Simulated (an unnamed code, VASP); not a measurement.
# BaC2: VASP beside the unnamed code, part 2 of 2

Wanted: the spread between two codes on one cell, functional and k mesh. The cell is taken from a series of VASP runs on this material, whose earlier steps may have relaxed, scaled or displaced it; both programs get it as it stands.

VASP 6.6.1 and the unnamed code.

So far: Starting point; VASP: zone-centre phonons, LDA.

### Step 2. VASP: zone-centre phonons, LDA (continued)

Level of this step: LDA; plane waves and PAW (Ba_sv, C) (VASP).

Numbers of over 12 decimals in the logs are rounded to 6 here.

From OUTCAR (step 2):

```text
ion  position               nearest neighbor table
   1  0.000  0.000  0.000-   2 3.01   3 3.01   2 3.18   3 3.18   2 3.18   2 3.18   2 3.18   3 3.18
                             3 3.18   3 3.18
   2  0.587  0.587  0.000-   3 1.26   1 3.01   1 3.18   1 3.18   1 3.18   1 3.18
   3  0.413  0.413  0.000-   2 1.26   1 3.01   1 3.18   1 3.18   1 3.18   1 3.18

  LATTYP: Found a body centered tetragonal cell.
 ALAT       =     4.4070420000
 C/A-ratio  =     1.6494024790

 Subroutine GETGRP returns: Found 16 space group operations
 (whereof 16 operations were pure point group operations)

The static configuration has the point symmetry D_4h.

 Found    163 irreducible k-points:

   k-points           NKPTS =    163   k-points in BZ     NKDIM =    163   number of bands    NBANDS=     15

   dimension x,y,z NGX =    36 NGY =   36 NGZ =   36
   dimension x,y,z NGXF=    72 NGYF=   72 NGZF=   72

   ENCUT  =  520.0 eV  38.22 Ry    6.18 a.u.   8.90  8.90  8.90*2*pi/ulx,y,z

   NELECT =      18.0000    total number of electrons

 k-points in reciprocal lattice and weights: Automatic mesh
   0.00000000  0.00000000  0.00000000       0.001
   0.08333333 -0.00000000  0.00000000       0.005
   0.16666667  0.00000000  0.00000000       0.005
   0.25000000  0.00000000  0.00000000       0.005
   0.33333333  0.00000000 -0.00000000       0.005
   0.41666667  0.00000000  0.00000000       0.005
   0.50000000  0.00000000  0.00000000       0.002
   0.08333333  0.08333333  0.00000000       0.005
   0.16666667  0.08333333  0.00000000       0.009
[...]
-0.41666667 -0.41666667  0.41666667       0.001
   0.50000000  0.50000000  0.50000000       0.001

 average (electrostatic) potential at core
       1 -37.2233       2 -56.2671       3 -56.2671

  Total       -1.3851387     -1.3851387     -1.3987916      0.0000000     -0.0000000     -0.0000000
  in kB      -31.4387755    -31.4387755    -31.7486583      0.0000000     -0.0000000     -0.0000000
  external PRESSURE =     -31.5420697 kB  Pullay stress =       0.0000000 kB

  energy-cutoff  :      520.00
  volume of cell :       70.59
      direct lattice vectors                 reciprocal lattice vectors
    -2.203521000  2.203521000  3.634493000     0.000000000  0.226909569  0.137570770
     2.203521000 -2.203521000  3.634493000     0.226909569  0.000000000  0.137570770
     2.203521000  2.203521000 -3.634493000     0.226909569  0.226909569  0.000000000

 POSITION                                       TOTAL-FORCE (eV/Angst)
 -----------------------------------------------------------------------------------
      0.00000      0.00000      0.00000         0.000000      0.000000     -0.000000
      0.00000      0.00000      4.26337        -0.000000     -0.000000      0.001833
      0.00000      0.00000      3.00561         0.000000      0.000000     -0.001833
 -----------------------------------------------------------------------------------
    total drift:                               -0.000000     -0.000000      0.000000

 MACROSCOPIC STATIC DIELECTRIC TENSOR (including local field effects in DFT)
 ------------------------------------------------------
           3.369050     0.000000     0.000000
           0.000000     3.369050    -0.000000
          -0.000000     0.000000     3.860038
 ------------------------------------------------------

 PIEZOELECTRIC TENSOR (including local field effects)  for field in x, y, z        (C/m^2)
          XX          YY          ZZ          XY          YZ          ZX
  --------------------------------------------------------------------------------
  x     0.00000     0.00000     0.00000     0.00000     0.00000     0.00000
  y     0.00000     0.00000     0.00000     0.00000     0.00000     0.00000
  z     0.00000     0.00000     0.00000     0.00000     0.00000     0.00000

 BORN EFFECTIVE CHARGES (including local field effects) (in |e|, cummulative output)
 ---------------------------------------------------------------------------------
 ion    1
    1     2.52369     0.00000     0.00000
    2    -0.00000     2.52369    -0.00000
    3     0.00000    -0.00000     2.42686
 ion    2
    1    -1.26185     0.00000     0.00000
    2     0.00000    -1.26185     0.00000
    3     0.00000     0.00000    -1.21343
 ion    3
    1    -1.26185     0.00000     0.00000
    2     0.00000    -1.26185     0.00000
    3     0.00000     0.00000    -1.21343

 Eigenvectors and eigenvalues of the dynamical matrix
 ----------------------------------------------------

   1 f  =   55.909186 THz   351.287774 2PiTHz 1864.929695 cm-1   231.221709 meV
             X         Y         Z           dx          dy          dz
      0.000000  0.000000  0.000000    -0.000000    0.000000    0.000000
      0.000000  0.000000  4.263375    -0.000000    0.000000   -0.707107
      0.000000  0.000000  3.005611     0.000000   -0.000000    0.707107

   2 f  =    5.142531 THz    32.311477 2PiTHz  171.536380 cm-1    21.267791 meV
             X         Y         Z           dx          dy          dz
      0.000000  0.000000  0.000000    -0.000000    0.000000    0.384375
      0.000000  0.000000  4.263375    -0.000000    0.000000   -0.652785
      0.000000  0.000000  3.005611     0.000000   -0.000000   -0.652785

   3 f  =    4.467109 THz    28.067675 2PiTHz  149.006727 cm-1    18.474471 meV
             X         Y         Z           dx          dy          dz
      0.000000  0.000000  0.000000    -0.000000   -0.000000   -0.000000
      0.000000  0.000000  4.263375     0.707003    0.012093   -0.000000
      0.000000  0.000000  3.005611    -0.707003   -0.012093   -0.000000

   4 f  =    4.467109 THz    28.067675 2PiTHz  149.006727 cm-1    18.474471 meV
             X         Y         Z           dx          dy          dz
      0.000000  0.000000  0.000000     0.000000   -0.000000   -0.000000
      0.000000  0.000000  4.263375    -0.012093    0.707003    0.000000
      0.000000  0.000000  3.005611     0.012093   -0.707003    0.000000

   5 f  =    4.080143 THz    25.636295 2PiTHz  136.098926 cm-1    16.874109 meV
             X         Y         Z           dx          dy          dz
      0.000000  0.000000  0.000000    -0.385188    0.005102    0.000000
      0.000000  0.000000  4.263375     0.652478   -0.008642    0.000000
      0.000000  0.000000  3.005611     0.652478   -0.008642    0.000000

   6 f  =    4.080143 THz    25.636295 2PiTHz  136.098926 cm-1    16.874109 meV
             X         Y         Z           dx          dy          dz
      0.000000  0.000000  0.000000     0.005102    0.385188   -0.000000
      0.000000  0.000000  4.263375    -0.008642   -0.652478    0.000000
      0.000000  0.000000  3.005611    -0.008642   -0.652478    0.000000

   7 f/i=    0.002790 THz     0.017532 2PiTHz    0.093074 cm-1     0.011540 meV
             X         Y         Z           dx          dy          dz
      0.000000  0.000000  0.000000     0.922551   -0.022443    0.000000
      0.000000  0.000000  4.263375     0.272312   -0.006624    0.000000
      0.000000  0.000000  3.005611     0.272312   -0.006624    0.000000

   8 f/i=    0.002790 THz     0.017532 2PiTHz    0.093074 cm-1     0.011540 meV
             X         Y         Z           dx          dy          dz
      0.000000  0.000000  0.000000     0.022443    0.922551    0.000000
      0.000000  0.000000  4.263375     0.006624    0.272312    0.000000
      0.000000  0.000000  3.005611     0.006624    0.272312    0.000000

   9 f/i=    0.008232 THz     0.051726 2PiTHz    0.274603 cm-1     0.034046 meV
             X         Y         Z           dx          dy          dz
      0.000000  0.000000  0.000000     0.000000    0.000000   -0.923177
      0.000000  0.000000  4.263375     0.000000    0.000000   -0.271794
      0.000000  0.000000  3.005611     0.000000    0.000000   -0.271794

 MACROSCOPIC STATIC DIELECTRIC TENSOR IONIC CONTRIBUTION
 ------------------------------------------------------
          11.746724    -0.000000     0.000000
          -0.000000    11.746724    -0.000000
           0.000000    -0.000000     6.856297
 ------------------------------------------------------

 ELASTIC MODULI CONTR FROM IONIC RELAXATION (kBar)
 Direction    XX          YY          ZZ          XY          YZ          ZX
 --------------------------------------------------------------------------------
 XX          -1.3101     -1.3101     56.1613      0.0000     -0.0000      0.0000
 YY          -1.3101     -1.3101     56.1613      0.0000     -0.0000      0.0000
 ZZ          56.1613     56.1613  -2407.6098      0.0000      0.0000     -0.0000
 XY           0.0000      0.0000      0.0000      0.0000      0.0000      0.0000
 YZ          -0.0000     -0.0000      0.0000      0.0000   -241.3167      0.0000
 ZX           0.0000      0.0000     -0.0000      0.0000      0.0000   -217.0202
 --------------------------------------------------------------------------------

 PIEZOELECTRIC TENSOR IONIC CONTR  for field in x, y, z        (C/m^2)
          XX          YY          ZZ          XY          YZ          ZX
  --------------------------------------------------------------------------------
  x    -0.00000    -0.00000     0.00000     0.00000    -0.00000     0.00000
  y     0.00000     0.00000    -0.00000     0.00000    -0.00000     0.00000
  z     0.00000     0.00000    -0.00000     0.00000    -0.00000     0.00000
```

Harder data sets than Ba_sv exist (the GW ones), and pressures, volumes and forces can shift noticeably with them.

### Step 3. The unnamed code: zone-centre phonons, LDA

The unnamed code runs on its default PAW (the set named soft_2) files.

The same cell, functional (in two slightly different forms) and mesh now go to the unnamed code, which takes its cutoff from its data sets.

Contents of input.yaml:

```yaml
crystal:
  lattice:
    - [-2.203521, 2.203521, 3.634493]
    - [2.203521, -2.203521, 3.634493]
    - [2.203521, 2.203521, -3.634493]
  atoms:
    - { symbol: Ba, position: [0.0, 0.0, 0.0] }
    - { symbol: C, position: [0.5865157192, 0.5865157192, 0.0] }
    - { symbol: C, position: [0.4134842808, 0.4134842808, 0.0] }
hamiltonian:
  xc: lda
  pseudopotentials: { kind: paw }
kpoints:
  mp_grid: { grid: [12, 12, 12] }
scf:
  occupations: { method: fixed }
phonons:
  method: dfpt
  qpoints: [[0, 0, 0]]
  dielectric: true
  rigid_motions: translations
```

Run with:

```console
dft run input.yaml --threads 4 --pin off --max-ram 9216MiB --backend cpu --events-out ev --progress --plain --runs-dir out
```

The log of the run:

```text
Engine: dft, aarch64-unknown-linux-gnu
Pseudopotentials: kind: paw
Pseudopotential: Ba, paw, valence charge 10, recommended cutoff 420 eV (normal), Ba.paw
Pseudopotential: C, paw, valence charge 4, recommended cutoff 420 eV (normal), C.paw
Functional definition: SPW92
  exchange = slater_x
  correlation = pw_c
Crystal: 3 atoms, lattice volume = 70.589 Å³
Basis set: ecut = 420 eV, 1373 PW (Γ), exchange–correlation on 72×72×72 points (8 copies of the dense FFT grid, shifted against one another)
Bands: 13, of which v1, the nominal top of the filled ones, is band 9 counted from 1 (8 counted from 0)
Symmetry: 16 space group operations
k-points: 476 of 1728 (irreducible under 2 space group operations, time reversal used)
Non-local potential: Ba, projectors of the file, l = 0: 3, l = 1: 2, l = 2: 2, l = 3: 2
Non-local potential: C, projectors of the file, l = 0: 2, l = 1: 2, l = 2: 1
PAW form: soft (Blöchl's): semilocal exchange-correlation on the pseudo side does not see the compensation charge
PAW frozen core: Ba, regenerated for the run's functional, and the local potential with it (the file was generated under x = pbe(κ = 0.804, μ = 0.219515), c = pbe(β = 0.066725))
PAW frozen core: C, regenerated for the run's functional, and the local potential with it (the file was generated under x = pbe(κ = 0.804, μ = 0.219515), c = pbe(β = 0.066725))
PAW one-centre angular grid: Ba, 194 points (default); XC on 64 Gauss nodes
PAW one-centre angular grid: C, 110 points (default); XC on 64 Gauss nodes
Initial density: superposition of atomic densities (neutral atoms: chi_scale 0, normalization atom), corrected by the library's trained network
Initial wavefunctions: pseudopotential atomic-orbital guess
Functional: x = slater, c = lda
SCF iter   1: F=—  HF=-6264.874731 eV  |F-HF|=—  |Δ(HF+E_count)|=         —  Δρ=5.32e-3  dr2=2.12e-2  ethr=1.77e-3  ⟨swp⟩=4.5  Hψ=35664  notcnv=0  defer=833
preconditioner: auto → none  [insulator: Δε(μ)=1.434 eV  Ē_g=11.390 eV  n_scr=14 (ndim 8)  ℏωp=17.7 eV  f_vac=0.004  ε∞_Penn≈3.4]
SCF iter   2: F=—  HF=-6264.867875 eV  |F-HF|=—  |Δ(HF+E_count)|=   6.86e-3  Δρ=2.57e-3  dr2=2.42e-3  ethr=1.18e-4  ⟨swp⟩=2.5  Hψ=12936  notcnv=0  defer=942
SCF iter   3: F=—  HF=-6264.867097 eV  |F-HF|=—  |Δ(HF+E_count)|=   7.78e-4  Δρ=1.10e-3  dr2=5.38e-4  ethr=1.35e-5  ⟨swp⟩=2.7  Hψ=9428  notcnv=0  defer=949
SCF iter   4: F=—  HF=-6264.866909 eV  |F-HF|=—  |Δ(HF+E_count)|=   1.88e-4  Δρ=1.27e-4  dr2=9.12e-6  ethr=2.99e-6  ⟨swp⟩=2.1  Hψ=8905  notcnv=0  defer=940
SCF iter   5: F=—  HF=-6264.866906 eV  |F-HF|=—  |Δ(HF+E_count)|=   2.81e-6  Δρ=2.29e-5  dr2=2.96e-7  ethr=5.07e-8  ⟨swp⟩=2.7  Hψ=10797  notcnv=0  defer=538
SCF iter   6: F=—  HF=-6264.866906 eV  |F-HF|=—  |Δ(HF+E_count)|=   2.45e-7  Δρ=3.74e-6  dr2=6.27e-9  ethr=1.64e-9  ⟨swp⟩=2.4  Hψ=9604  notcnv=0  defer=109
SCF iter   7: F=—  HF=-6264.866906 eV  |F-HF|=—  |Δ(HF+E_count)|=   1.34e-9  Δρ=7.38e-7  dr2=5.27e-10  ethr=3.48e-11  ⟨swp⟩=2.3  Hψ=9496  notcnv=0  defer=109
SCF iter   8: F=-6264.866906 eV  HF=-6264.866906 eV  |F-HF|=1.18e-11  |Δ(HF+E_count)|=  1.25e-10  Δρ=1.12e-7  dr2=1.25e-11  ethr=1.00e-12  ⟨swp⟩=10.2  Hψ=49116  notcnv=0
SCF 1 converged in 8 iterations: F = -6264.866906 eV  dr2 = 1.25e-11
  greatest PAW one-centre occupation: 0.956 electrons in one spin orbital (limit 2), on the Ba atom at site 0 (counted from 0), in its partial waves of l = 0
NSCF: frozen V_eff on 2 k-points
DFPT response loops at Γ: preconditioner auto → none (the input reference at scf.mixing.eps_inf says where Resta's filter doesn't serve); β = 0.50; Broyden in place of MSR1
── the response to a field inside a basis, on 12×12×12 k-points: an SCF that follows is theirs, and a resumed run solves both again ──
Bands: 10, of which v1, the nominal top of the filled ones, is band 9 counted from 1 (8 counted from 0)
k-points: 159 of 1728
Initial density: handed on by an earlier stage of this run
Initial wavefunctions: pseudopotential atomic-orbital guess (no wavefunctions were taken with the density)
Eigensolver: Dense (159 Hₖ)
SCF iter   1: F=—  HF=-6264.868567 eV  |F-HF|=—  |Δ(HF+E_count)|=         —  Δρ=2.30e-4  dr2=6.41e-6  ethr=1.00e-1
preconditioner: auto → none  [insulator: Δε(μ)=1.563 eV  Ē_g=9.653 eV  n_scr=14 (ndim 8)  ℏωp=17.7 eV  f_vac=0.004  ε∞_Penn≈4.4]
SCF iter   2: F=—  HF=-6264.868568 eV  |F-HF|=—  |Δ(HF+E_count)|=   8.57e-7  Δρ=1.11e-4  dr2=1.56e-6  ethr=3.56e-8
SCF iter   3: F=—  HF=-6264.868568 eV  |F-HF|=—  |Δ(HF+E_count)|=   6.04e-7  Δρ=3.14e-5  dr2=6.91e-7  ethr=8.67e-9
SCF iter   4: F=-6264.868568 eV  HF=-6264.868568 eV  |F-HF|=6.18e-11  |Δ(HF+E_count)|=   1.79e-7  Δρ=2.55e-6  dr2=1.76e-9  ethr=3.84e-9
SCF 1 converged in 4 iterations: F = -6264.868568 eV  dr2 = 1.76e-9
DFPT response loops at Γ: mixed as the last ones told, above
SCF converged after 8 iterations
Free energy (F): -6264.866906 eV
Harris-Foulkes:  -6264.866906 eV  (|F-HF|=1.18e-11)
Internal energy: -6264.866906 eV  (E = F + TS)
E sigma→0 (E₀):  -6264.866906 eV
Fermi energy:    4.311000 eV
--- Per-component energies (eV) ---
  E_band       = -76.988976
  E_kinetic    = 339.088826
  E_local      = -591.233363  (includes V_loc(G=0)·N_el)
  E_nonlocal   = 117.882981
  E_hartree    = 180.030895
  E_xc         = -259.341158
  E_vxc        = -250.520998  (∫ρ·V_xc dr)
  E_paw        = -5240.057003  (= ΣΔE_a)
  E_vpaw       = -52.268250  (= ΣTr[D̂ρ^β])
  E_aug_tail   = 0.000015  (compensation charges beyond the density's cutoff)
  E_ewald      = -811.646278
  E_core_change = 0.408181  (= ΣΔE_core)
  E_smearing   = -0.000000  (= −TS)
  E_closure    = 0.000000  (closes the sum)
  Σ components = -6264.866906   (vs F -6264.866906, Δ=0.00e0)
--- Band table (eV; the first three rows and the last of 476) ---
  k-point 0: bands = [... 5 lower, 1.9527, 2.6204, 3.4395, 3.4395, 7.5434, 7.5434, 8.0521, 9.0043]
  k-point 1: bands = [... 5 lower, 1.9229, 2.5855, 3.3165, 3.4198, 7.3612, 7.7740, 8.2710, 9.2426]
  k-point 2: bands = [... 5 lower, 1.8605, 2.4524, 3.2148, 3.3829, 6.9482, 8.4207, 8.8811, 9.6473]
  k-point 475: bands = [... 5 lower, 1.5252, 3.3051, 3.3051, 4.1036, 6.9788, 10.1470, 10.7710, 10.7710]
--- Phonons (Γ-DFPT): 4 representative perturbations + reference, on 476 of 1728 k-points (Σ response iterations 12) ---
  k mesh reduced under 2 symmetry operations, with k and −k counted as one. Each operation leaves every solved perturbation unchanged. A smaller set is not considered because the run solves the response to a homogeneous field
  ASR residual: 7.983e-5 → 0.000e0 eV/Å²; symmetrization residual: 1.590e-6 eV/Å²
  ASR residual per site (eV/Å²): 6.25e-5 7.98e-5 7.98e-5
  Γ frequencies (cm⁻¹): 0.00 0.00 0.00 129.61 129.61 150.19 150.19 161.05 1859.01
  ε∞ (high-frequency dielectric tensor):
        3.340761     0.000000    -0.000000
        0.000000     3.340761     0.000000
       -0.000000     0.000000     3.821908
  ε⁰ (static dielectric tensor: ions relaxed, cell fixed):
       16.275690    -0.000000    -0.000000
       -0.000000    16.275690    -0.000000
       -0.000000    -0.000000    11.588199
  ε⁰ − ε∞ (ionic part):
       12.934929    -0.000000    -0.000000
       -0.000000    12.934929    -0.000000
       -0.000000    -0.000000     7.766292
  softest optical mode at Γ: 129.61 cm⁻¹; the repairs (sum rule, projections) moved no ω² at Γ by more than (1.46 cm⁻¹)²
  Born effective charges Z* (e; rows j = field, columns β = displacement):
    site 0:
         2.52442    0.00000   -0.00000
         0.00000    2.52442    0.00000
        -0.00000    0.00000    2.43065
    site 1:
        -1.26221    0.00000   -0.00000
         0.00000   -1.26221    0.00000
         0.00000   -0.00000   -1.21532
    site 2:
        -1.26221   -0.00000    0.00000
        -0.00000   -1.26221   -0.00000
         0.00000   -0.00000   -1.21532
  Z* charge neutrality: 7.719e-4 e pre-enforcement
  solved inside a basis spanned on kpoints, on 12×12×12 k-points, its susceptibility summed on 14×14×16: ε∞ is read to err by 9.6e-3, Z* by 1.1e-2 e (field_mesh: kpoints solves on kpoints); Z* is corrected for what the basis lacks
  optical modes at Γ without the LO–TO term, one row a degenerate level:
      ω (cm⁻¹)  modes    IR ((D/Å)²/amu)
        129.61      2            14.3819
        150.19      2             0.0000
        161.05      1             6.6667
       1859.01      1             0.0000
  optical modes at Γ + LO–TO along q̂ = [1.0000, 0.0000, 0.0000]:
      ω (cm⁻¹)  modes    IR ((D/Å)²/amu)
        129.61      1             7.1910
        150.19      2             0.0000
[...]
optical modes at Γ + LO–TO along q̂ = [0.0000, 1.0000, 0.0000]:
      ω (cm⁻¹)  modes    IR ((D/Å)²/amu)
[...]
150.19      2             0.0000
        161.05      1             6.6667
        286.07      1             7.1910
       1859.01      1             0.0000
  optical modes at Γ + LO–TO along q̂ = [0.0000, 0.0000, 1.0000]:
      ω (cm⁻¹)  modes    IR ((D/Å)²/amu)
        129.61      2            14.3819
        150.19      2             0.0000
        280.43      1             6.6667
       1859.01      1             0.0000
--- Phonons (arbitrary-q DFPT): 1 explicit q-point ---
  q = [0, 0, 0] (of the zone-centre solve; hermiticity 3.39e-8, symmetrization 1.69e-8): -0.00 -0.00 0.00 129.61 129.61 150.19 150.19 161.05 1859.01
  sum rule: each row above includes the acoustic sum rule's correction from the zone centre's row sums; it moved no ω² by more than (1.34 cm⁻¹)²
```

Run time: 1.8 min. Hardware: 4 threads of Arm Neoverse V1, shared host; peak memory 2 GiB; 7 min of CPU time.

Reading the cycles: dr2 is the Hartree energy of the density residual (eV), the measure of convergence; HF is the Harris–Foulkes estimate of the energy, which meets the free energy F at convergence.

### Step 4. Differences

Known differences besides the potentials themselves: the two LDA forms differ slightly; the cutoff is 420 eV in the unnamed code and 520 eV in VASP; VASP's log shows a relativistic correction to its local exchange, the unnamed code's none. Total energies have different zeros and are not compared.

Both answers:

```tsv
quantity	unnamed code	VASP	difference
ε∞ xx	3.34	3.37	-0.84 %
ε∞ yy	3.34	3.37	-0.84 %
ε∞ zz	3.82	3.86	-0.99 %
Born charge of Ba1 (mean of the diagonal) (e)	2.49	2.49	0.00
Born charge of C2 (mean of the diagonal) (e)	-1.25	-1.25	0.00
optical mode 1 to 2 (cm⁻¹)	129.6	136.1	-4.77 %
optical mode 3 to 4 (cm⁻¹)	150.2	149.0	+0.79 %
optical mode 5 (cm⁻¹)	161.1	171.5	-6.11 %
optical mode 6 (cm⁻¹)	1859.0	1864.9	-0.32 %
```

Modes are paired by rising frequency and degeneracy, not by their patterns, so a pair may still set unlike modes beside each other.

### Step 5. Outcome

```json
{"r.m.s. difference of the optical zone-centre modes, each program's sorted by frequency (zone-centre phonons, LDA)": "6.2 cm⁻¹", "difference in optical mode 5 (zone-centre phonons, LDA)": "-6.1 %"}
```

In words: The r.m.s. difference of the optical zone-centre modes, each program's sorted by frequency is 6.2 cm⁻¹ (zone-centre phonons, LDA). Among the rows given in per cent, the largest difference of the zone-centre phonons, LDA pair is in optical mode 5, -6.1 %. How closely two codes agree says nothing of how well the functional describes the real material.

[Lines on the potential files, build, host, timing and source positions are cut from VASP's logs without a mark.]

[Logs are printed without paths, hosts, clocks, repeated set-up lines and the standing remarks that a program may print on its own settings, such as how far it seeks lower states.]

[Hosts, paths, dates, database ids (printed as entryN), source tags and the programs' standing remarks are cut or masked in the printed files.]
